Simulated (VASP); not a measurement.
# Li2NO3 (Cmmm) in VASP: single point with PBEsol

Aim: the single point of Li2NO3 with PBEsol.

Everything below comes from runs of VASP 6.6.1. Logs are shortened: lines on timing, memory, paths and dates and some standing lists are left out, and cuts for length are marked.

### Step 1. The cell of the first run

The structure is orthorhombic, space group Cmmm (No. 65). The conventional cell has a = 4.065 Å, b = 9.039 Å, c = 3.085 Å, α = 90.00°, β = 90.00°, γ = 90.00°. Li (site symmetry m2m) has 5 O at 1.87 to 2.05 Å and 1 Li at 2.40 Å within 2.5 Å. N (site symmetry mmm) has 6 O at 2.03 to 2.12 Å within 2.7 Å. O (site symmetry m2m) has 3 Li at 1.87 to 2.05 Å and 2 N at 2.12 Å within 2.5 Å. Within 2.6 Å of O (site symmetry mmm) lie 4 Li at 1.95 Å and 2 N at 2.03 Å.

### Step 2. Single point, PBEsol (Bi replaced by N, lengths x 0.923, strained)

Input file INCAR:

```
PREC = Accurate ; ENCUT = 520
EDIFF = 1E-6 ; ISMEAR = 0
SIGMA = 0.1 ; LREAL = F
LASPH = T ; NELM = 80
ALGO = Normal ; ISIF = 2
LWAVE = F ; LCHARG = T
GGA = PS ; LELF = T
LVHAR = T ; NBANDS = 24
```

Input file KPOINTS:

```
Automatic mesh
0
Gamma
  6 6 6
```

Input file POSCAR:

```
Li2NO3
1.0
    2.0325772215     -4.5197114225      0.0000000000
    2.0325772215      4.5197114225      0.0000000000
    0.0000000000      0.0000000000      3.0845881250
Li N O
2 1 3
Direct
    0.6326416485      0.3673583515      0.5000000000
    0.3673583515      0.6326416485      0.5000000000
    0.0000000000      0.0000000000      0.0000000000
    0.1602261299      0.8397738701      0.5000000000
    0.8397738701      0.1602261299      0.5000000000
    0.5000000000      0.5000000000      0.0000000000
```

Potentials or basis: VASP PAW PBE potentials, release 64 (Li_sv, N, O).

On the command line:

```console
> cat potpaw_PBE.64/Li_sv/POTCAR potpaw_PBE.64/N/POTCAR potpaw_PBE.64/O/POTCAR > POTCAR
> mpirun -np 1 vasp_std > vasp.out
```

OUTCAR:

```text
PREC = Accurate
   ENCUT = 520
   EDIFF = 1E-6
   ISMEAR = 0
   LREAL = F
   LASPH = T
   NELM = 80
   ISIF = 2
   GGA = PS

 ion  position               nearest neighbor table
   1  0.633  0.367  0.500-   5 1.87   6 1.95   6 1.95   4 2.05   4 2.05   2 2.40
   2  0.367  0.633  0.500-   4 1.87   6 1.95   6 1.95   5 2.05   5 2.05   1 2.40
   3  0.000  0.000  0.000-
   4  0.160  0.840  0.500-   2 1.87   1 2.05   1 2.05
   5  0.840  0.160  0.500-   1 1.87   2 2.05   2 2.05
   6  0.500  0.500  0.000-   1 1.95   2 1.95   1 1.95   2 1.95

  LATTYP: Found a base centered orthorhombic cell.
 ALAT       =     4.0651544430
 B/A-ratio  =     2.2236357737
 C/A-ratio  =     0.7587874380

  Lattice vectors:

 A1 = (   2.0325772215,  -4.5197114225,   0.0000000000)
 A2 = (   2.0325772215,   4.5197114225,   0.0000000000)
 A3 = (   0.0000000000,   0.0000000000,   3.0845881250)

Analysis of symmetry for initial positions (statically):
=====================================================================
 Subroutine PRICEL returns:
 Original cell was already a primitive cell.

 Routine SETGRP: Setting up the symmetry group for a
 base centered orthorhombic supercell.

 Subroutine GETGRP returns: Found  8 space group operations
 (whereof  8 operations were pure point group operations)
 out of a pool of  8 trial point group operations.

The static configuration has the point symmetry D_2h.

Analysis of symmetry for dynamics (positions and initial velocities):
=====================================================================
 Subroutine PRICEL returns:
 Original cell was already a primitive cell.

 Routine SETGRP: Setting up the symmetry group for a
 base centered orthorhombic supercell.

 Subroutine GETGRP returns: Found  8 space group operations
 (whereof  8 operations were pure point group operations)
 out of a pool of  8 trial point group operations.

The dynamic configuration has the point symmetry D_2h.

 Subroutine INISYM returns: Found  8 space group operations
 (whereof  8 operations are pure point group operations),
 and found     1 'primitive' translations

----------------------------------------------------------------------------------------

                                     Primitive cell

  volume of cell :      56.6741

  direct lattice vectors                    reciprocal lattice vectors
     2.032577221 -4.519711423  0.000000000     0.245993114 -0.110626532  0.000000000
     2.032577221  4.519711423  0.000000000     0.245993114  0.110626532  0.000000000
     0.000000000  0.000000000  3.084588125     0.000000000  0.000000000  0.324192391

  length of vectors
     4.955720079  4.955720079  3.084588125     0.269723639  0.269723639  0.324192391

  position of ions in fractional coordinates (direct lattice)
     0.632641648  0.367358352  0.500000000
     0.367358352  0.632641648  0.500000000
     0.000000000  0.000000000  0.000000000
     0.160226130  0.839773870  0.500000000
     0.839773870  0.160226130  0.500000000
     0.500000000  0.500000000  0.000000000

  ion indices of the primitive-cell ions
   primitive index   ion index
                 1           1
                 2           2
                 3           3
                 4           4
                 5           5
                 6           6

----------------------------------------------------------------------------------------

 KPOINTS: Automatic mesh

Automatic generation of k-mesh.
 Grid dimensions read from file:
 generate k-points for:    6    6    6

 Generating k-lattice:

  Cartesian coordinates                     Fractional coordinates (reciprocal lattice)
     0.040998852 -0.018437755  0.000000000     0.166666667  0.000000000  0.000000000
     0.040998852  0.018437755  0.000000000     0.000000000  0.166666667  0.000000000
     0.000000000  0.000000000  0.054032065     0.000000000  0.000000000  0.166666667

  Length of vectors
     0.044953940  0.044953940  0.054032065

  Shift w.r.t. Gamma in fractional coordinates (k-lattice)
     0.000000000  0.000000000  0.000000000

 Subroutine IBZKPT returns following result:
 ===========================================

 Found     52 irreducible k-points:

 Following reciprocal coordinates:
            Coordinates               Weight
  0.000000  0.000000  0.000000      1.000000
  0.166667  0.000000  0.000000      4.000000
  0.333333  0.000000  0.000000      4.000000
  0.500000 -0.000000  0.000000      2.000000
  0.166667  0.166667  0.000000      2.000000
  0.333333  0.166667  0.000000      4.000000
[... 16 lines left out ...]
  0.333333  0.333333  0.166667      4.000000
  0.500000  0.333333  0.166667      8.000000
 [... further k-points ...]
   k-points           NKPTS =     52   k-points in BZ     NKDIM =     52   number of bands    NBANDS=     24
   number of dos      NEDOS =    301   number of ions     NIONS =      6
   total plane-waves  NPLWV =  38400
   dimension x,y,z NGX =    40 NGY =   40 NGZ =   24
   dimension x,y,z NGXF=    80 NGYF=   80 NGZF=   48
   ions per type =               2   1   3
   NGX,Y,Z   is equivalent  to a cutoff of  13.42, 13.42, 12.93 a.u.
   NGXF,Y,Z  is equivalent  to a cutoff of  26.84, 26.84, 25.87 a.u.
 SYSTEM =  unknown system
   PREC   = accura    normal or accurate (medium, high low for compatibility)
   ISTART =      0    job   : 0-new  1-cont  2-samecut
   ICHARG =      2    charge: 1-file 2-atom 10-const
   ISPIN  =      1    spin polarized calculation?
   LNONCOLLINEAR =      F non collinear calculations
   LSORBIT =      F    spin-orbit coupling
   LASPH  =      T    aspherical Exc in radial PAW
   ENCUT  =  520.0 eV  38.22 Ry    6.18 a.u.   9.21  9.21  5.74*2*pi/ulx,y,z
   NELM   =     80;   NELMIN=  2; NELMDL= -5     # of ELM steps
   EDIFF  = 0.1E-05   stopping-criterion for ELM
   LREAL  =      F    real-space projection
   EDIFFG = 0.1E-04   stopping-criterion for IOM
   NSW    =      0    number of steps for IOM
   IBRION =     -1    ionic relax: 0-MD 1-quasi-New 2-CG
   NFREE  =      0    steps in history (QN), initial steepest desc. (CG)
   ISIF   =      2    stress and relaxation
   ISYM   =      2    0-nonsym 1-usesym 2-fastsym
   POTIM  = 0.5000    time-step for ionic-motion
   TEBEG  =    0.0;   TEEND  =   0.0 temperature during run
   PSTRESS=    0.0 pullay stress
   NELECT =      29.0000    total number of electrons
   NUPDOWN=      -1.0000    fix difference up-down
   EMIN   =  10.00;   EMAX   =-10.00  energy-range for DOS
   EFERMI =   0.00;   METHOD = LEGACY
   ISMEAR =     0;   SIGMA  =   0.10  broadening in eV -4-tet -1-fermi 0-gaus
   EFERMI_NEDOS =   21; number of points for ismear=-14 and -15
   IALGO  =     38    algorithm
   IMIX   =      4    mixing-type and parameters
     AMIX     =   0.40;   BMIX     =  1.00
     AMIX_MAG =   1.60;   BMIX_MAG =  1.00
  volume/ion in A,a.u.               =       9.45        63.74
  Fermi-wavevector in a.u.,A,eV,Ry     =   1.309421  2.474446 23.328310  1.714582
  Thomas-Fermi vector in A             =   2.440021
   LORBIT       =      0    0 simple, 1 ext, 2 COOP (PROOUT), +10 PAW based schemes
   GGA     = PS    functional components
   LHFCALC =     F    Hartree Fock is set to
   AEXX    =    0.0000 exact exchange contribution
   IVDW    =     0    specifies the selected vdW correction
   LEPSILON=     F    determine dielectric tensor
   LRPA    =     F    only Hartree local field effects (RPA)
 non-spin polarized calculation
 Gauss-broadening in eV      SIGMA  =   0.10
  energy-cutoff  :      520.00
  volume of cell :       56.67
 maximum number of plane-waves:      1556
 NGX is ok and might be reduce to    40
   NGX = 19   NGY = 19   NGZ = 11

 number of electron      29.0000008 magnetization

 Free energy of the ion-electron system (eV)
  ---------------------------------------------------
  ext. energy  EPLUGINS =         0.00000000
  ---------------------------------------------------
  free energy    TOTEN  =       -27.47455549 eV

  energy without entropy =      -27.44414105  energy(sigma->0) =      -27.45934827

 E-fermi :   0.0912     XC(G=0): -10.1965

 val. band max:        0.0849421223   @ k =   0.3333   0.3333   0.3333
 cond. band min:       0.1048295493   @ k =   0.1667   0.0000   0.0000
 fundamental gap:      0.0198874269
 Fermi energy:         0.0912045603

 k-point     1 :       0.0000    0.0000    0.0000
  band No.  band energies     occupation
      1     -41.1969      2.00000
      2     -41.1327      2.00000
      3     -17.4080      2.00000
      4     -15.5567      2.00000
      5     -15.4367      2.00000
      6     -11.0953      2.00000
[... 16 lines left out ...]
     23      15.4661      0.00000
     24      16.8823      0.00000

 k-point     2 :       0.1667    0.0000    0.0000
  band No.  band energies     occupation
      1     -41.1946      2.00000
      2     -41.1345      2.00000
      3     -17.2897      2.00000
      4     -15.6640      2.00000
      5     -15.4639      2.00000
      6     -11.3555      2.00000
[... 16 lines left out ...]
     23      15.0217      0.00000
     24      16.5851      0.00000

 k-point     3 :       0.3333    0.0000    0.0000
  band No.  band energies     occupation
      1     -41.1898      2.00000
      2     -41.1386      2.00000
      3     -16.9786      2.00000
      4     -15.8143      2.00000
      5     -15.6772      2.00000
      6     -11.7650      2.00000
[... 16 lines left out ...]
     23      14.8226      0.00000
     24      16.1431      0.00000
[... 514 lines left out ...]
 k-point    23 :       0.3333    0.3333    0.1667
  band No.  band energies     occupation
      1     -41.1801      2.00000
      2     -41.1436      2.00000
      3     -16.6683      2.00000
      4     -15.9252      2.00000
      5     -15.6780      2.00000
      6     -11.8395      2.00000
[... 16 lines left out ...]
     23      14.8357      0.00000
     24      15.9512      0.00000

 k-point    24 :       0.5000    0.3333    0.1667
  band No.  band energies     occupation
      1     -41.1788      2.00000
      2     -41.1457      2.00000
      3     -16.9308      2.00000
      4     -16.0022      2.00000
      5     -15.3592      2.00000
      6     -11.3364      2.00000
[... 16 lines left out ...]
     23      14.9469      0.00000
     24      15.9123      0.00000

 [... further k-points ...]

------------------------ aborting loop because EDIFF is reached ----------------------------------------

  FORCE on cell =-STRESS in cart. coord.  units (eV):
  Direction    XX          YY          ZZ          XY          YZ          ZX
  --------------------------------------------------------------------------------------
  -------------------------------------------------------------------------------------
  Total       -5.8140107     -3.2921124     -6.7954793      0.0000000      0.0000000      0.0000000
  in kB     -164.3620211    -93.0679820   -192.1081262      0.0000000      0.0000000      0.0000000
  external PRESSURE =    -149.8460431 kB  Pullay stress =       0.0000000 kB

 VOLUME and BASIS-vectors are now :
 -----------------------------------------------------------------------------
  energy-cutoff  :      520.00
  volume of cell :       56.67
      direct lattice vectors                 reciprocal lattice vectors
     2.032577221 -4.519711423  0.000000000     0.245993114 -0.110626532  0.000000000
     2.032577221  4.519711423  0.000000000     0.245993114  0.110626532  0.000000000
     0.000000000  0.000000000  3.084588125     0.000000000  0.000000000  0.324192391

 POSITION                                       TOTAL-FORCE (eV/Angst)
 -----------------------------------------------------------------------------------
      2.03258     -1.19900      1.54229         0.000000      0.039835     -0.000000
      2.03258      1.19900      1.54229         0.000000     -0.039835      0.000000
      0.00000      0.00000      0.00000        -0.000000      0.000000     -0.000000
      2.03258      3.07136      1.54229         0.000000      2.298152     -0.000000
      2.03258     -3.07136      1.54229         0.000000     -2.298152      0.000000
      2.03258      0.00000      0.00000         0.000000      0.000000     -0.000000
 -----------------------------------------------------------------------------------
    total drift:                                0.000000     -0.000000      0.000000

  FREE ENERGIE OF THE ION-ELECTRON SYSTEM (eV)
  ---------------------------------------------------
  free  energy   TOTEN  =       -27.4745554899 eV

  energy  without entropy=      -27.4441410542  energy(sigma->0) =      -27.45934827
```

It took 3.6 min on 1 thread of AMD EPYC 7R13, shared host; peak memory 0.18 GiB.

Results:

- Free energy: -27.4746 eV
- Largest force: 2.298 eV/Å
- Band gap on the k mesh: zero (an odd number of electrons rules out a gap without spin polarisation)

Forces in eV/Å, atoms in the order of the input:
```
Li   0.000  0.040  0.000
Li   0.000 -0.040  0.000
N    0.000  0.000  0.000
O    0.000  2.298  0.000
O    0.000 -2.298  0.000
O    0.000  0.000  0.000
```

Caveat: the cell differs from its parent crystal (Bi replaced by N, lengths x 0.923, strained); the cutoff is under 1.25 times the usual one of these potentials, so pressure, stress and relaxed cells hold a basis-set (Pulay) error; the PAW data sets were made with another functional, which shifts forces and pressure a little; an odd number of electrons without spin polarisation forces a metal; a magnetic or distorted state may lie lower.
